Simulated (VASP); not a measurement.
# Penn-model dielectric constant and average gap of zincblende ZnS

## Problem

Cubic zinc sulfide is used for infrared windows. Well above the lattice vibrations and well below the absorption edge, its refractive index is the square root of the electronic dielectric constant ε∞, and the index fixes the reflection loss at each face. Penn's model estimates ε∞ from the density of valence electrons and one average gap. Here that gap is first taken from the highest peak of a computed absorption spectrum ε₂.

The spectrum and the reference value of ε∞ come from Kohn-Sham density-functional theory with the r2SCAN functional. The starting structure was taken from the Crystallography Open Database.

| quantity | symbol | value | unit | origin |
| --- | --- | --- | --- | --- |
| volume of the cell | V | 38.94 | Å³ | from the cell |
| valence electrons in the cell: 1 Zn × 2 + 1 S × 6 (filled d shells not counted) | N | 8 | – | counted from the periodic table |
| residual pressure of the cell at this level | p | −0.10 | GPa | computed [1] |
| k-point mesh of the calculation | k | 11×11×11 | – | setting of the run |
| Lorentzian broadening of the spectrum | η | 0.1 | eV | setting of the run |
| photon energy of the highest peak of ε₂ | E_2 | 6.924 | eV | computed [1] |
| least direct gap | E_g^dir | 2.735 | eV | computed [1] |
| electronic dielectric constant, sum over all computed transitions | ε_∞ | 5.582 | – | computed [1] |

[1] Computed: VASP 6.6.1, plane waves and PAW, Kohn-Sham DFT, r2SCAN.

Constants: ħ^2/2m_0 = 3.81 eV Å²; e^2/4πε_0 = 14.4 eV Å.

1. Derive the dielectric constant of a solid whose whole oscillator strength lies at one energy, and state what kind of average that energy is.
2. Find the plasma energy and the Fermi energy of the valence electrons.
3. Place the gap at the highest peak of ε₂ and estimate the dielectric constant without and with Penn's correction factor. How does that factor compare with a direct sum over the model's transitions?
4. Which average gap reproduces the computed ε∞?

## Solution

### Two sum rules and one energy

The Kramers-Kronig relation at zero frequency and the f-sum rule are

ε₁(0) = 1 + (2/π) ∫ ε₂(ω) dω/ω

∫ ω ε₂(ω) dω = (π/2) ω_p²

The first approximation is to let the eight s and p valence electrons per cell exhaust the second integral, with the filled d shell of zinc left out. The second is to put all the strength at one energy E_P. Then

ε = 1 + (ħω_p/E_P)²

Dividing one sum rule by the other shows that E_P² is the mean of (ħω)² with weight ε₂/ω. E_P is therefore an average transition energy, not a band edge.

### Electron density, plasma energy and Fermi energy

n = N/V = 8/(38.94 Å³) = 0.2054 Å⁻³

(ħω_p)² = 8πn (e²/4πε₀)(ħ²/2m₀)

ħω_p = √(8π × 0.2054 Å⁻³ × 14.4 eV Å × 3.81 eV Å²) = 16.83 eV

For free electrons of the same density,

k_F = (3π²n)^(1/3) = (3π² × 0.2054 Å⁻³)^(1/3) = 1.825 Å⁻¹

E_F = (ħ²/2m₀) k_F² = 3.81 eV Å² × (1.825 Å⁻¹)² = 12.69 eV

### The gap placed at the absorption peak

With E_P = E₂, the single oscillator gives

ε_1osc = 1 + (16.83/6.924)² = 6.908

Penn's formula multiplies the second term by a factor A:

x = E₂/4E_F = 6.924/(4 × 12.69) = 0.1364

A = 1 − x + x²/3 = 1 − 0.1364 + 0.1364²/3 = 0.8698

ε_Penn = 1 + A(ħω_p/E₂)² = 1 + 0.8698 × (16.83/6.924)² = 6.139

### What the two-band model itself gives

The factor A is quoted from Penn's formula, and a direct sum tests it. The model couples each plane wave **k** inside the Fermi sphere to the wave at **k** − 2k_F **k**/k, with a gap E_g on the sphere. The transition energy Δ and the momentum matrix element, which points along **k**, are

Δ² = E_g² + [4E_F(1 − k/k_F)]²

|p| = ħk_F E_g/Δ

Second-order perturbation theory weights each transition by |p|²/Δ³, with one third from the average over directions. With t = 4E_F(1 − k/k_F)/E_g and x = E_g/4E_F, the sum over the sphere becomes

ε − 1 = (ħω_p/E_g)² ∫₀^(1/x) (1 − xt)² (1 + t²)^(−5/2) dt

For small x the upper limit may be taken to infinity:

ε − 1 ≈ (2/3)(1 − x + x²/2)(ħω_p/E_g)²

The factor 2/3, absent from A, arises because the model's strength starts at E_g and spreads upward. With the gap at E₂, the direct sum gives a dielectric constant of only about 4.4. Penn's formula is thus an approximation lying between the single oscillator and the model's own sum.

### The gap that reproduces the full calculation

Inverting the one-oscillator formula gives

E_P = ħω_p/√(ε∞ − 1) = 16.83 eV/√(5.582 − 1) = 7.862 eV

E_P/E_g^dir = 7.862/2.735 = 2.87

If Penn's factor is kept, the required gap is smaller by the factor √A, roughly 0.93, which makes it about 7.3 eV. The direct two-band sum would need about 6 eV. A quoted Penn gap therefore has a meaning only together with its formula.

The least direct gap cannot serve as the average gap: it would make ε − 1 about eight times too large in the one-oscillator formula. Transitions near the band edge involve few states and carry little of the total strength.

| quantity | this estimate | held against | unit | estimate less reference |
| --- | --- | --- | --- | --- |
| dielectric constant by Penn's model, against the program's sum over transitions (independent particles, no local fields) | 6.139 | 5.582 (a) | – | +0.56 (+10.0 %) |
| dielectric constant by Penn's model, against measurement (high-frequency dielectric constant) | 6.139 | 5.14 (b) | – | +0.999 (+19.4 %) |
| average gap against the position of the highest ε₂ peak | 7.862 | 6.924 (a) | eV | +0.938 (+13.5 %) |

(a) Full calculation, as in [1].

(b) Measured: a printed reference work on lattice dynamics and optical phonons of crystals; high-frequency dielectric constant; Temperature not stated; cubic phase taken from table title.

### Reading the comparison

Penn's formula lies 10.0 % above the full calculation, which corresponds to about 5 % in the refractive index. Peak and reference come from the same band structure, so this comparison tests the one-gap picture and not the functional. The closeness owes much to the factor A, since the single oscillator comes out too high and the direct sum too low.

The one-oscillator gap lies 0.938 eV above the peak. By the definition of the average, this points to much strength at higher energies, including that of the deep sulfur s electrons, which count fully in N but respond little at low frequency. The shallow zinc d shell acts the other way: it adds polarisability without being counted in N, and so lowers the inferred gap. The reference sum also omits a small high-energy part, so a complete sum would slightly reduce the miss.

Against the measured 5.14, Penn's estimate is 0.999 too high. The full calculation is itself about 0.44 too high, so nearly half of the miss does not come from the one-gap picture. Gaps that are too small, as is usual with such a functional, and the neglect of local fields both raise the computed value. The neglect of electron-hole attraction lowers it. Their separate shares are not determined here.

### The input that limits the accuracy

The limiting input is the energy chosen for the average gap. In the one-oscillator formula ε − 1 varies as E_P⁻², and Penn's factor makes the dependence slightly steeper. On a finite k-point mesh with narrow broadening, ε₂ is spiky, and its highest point can move by some tenths of an eV. A shift of 0.3 eV changes Penn's estimate by about 0.5, nearly the whole difference from the full calculation. The 10.0 % miss is therefore no sharp measure of the formula's error for ZnS.

Measured cost of this study's runs, whether or not they are used above (VASP, r2SCAN, ZnS, 2 atoms, cutoff 400 eV), all on 2 MPI ranks of AMD EPYC 7R43 (Zen 3), shared host:

| run | k-mesh | runs | wall time |
| --- | --- | --- | --- |
| cell relaxation | 7×7×7 | 2 | 41 s to 1.9 min each |
| SCF and optical response | 11×11×11 | 1 | 3 min |
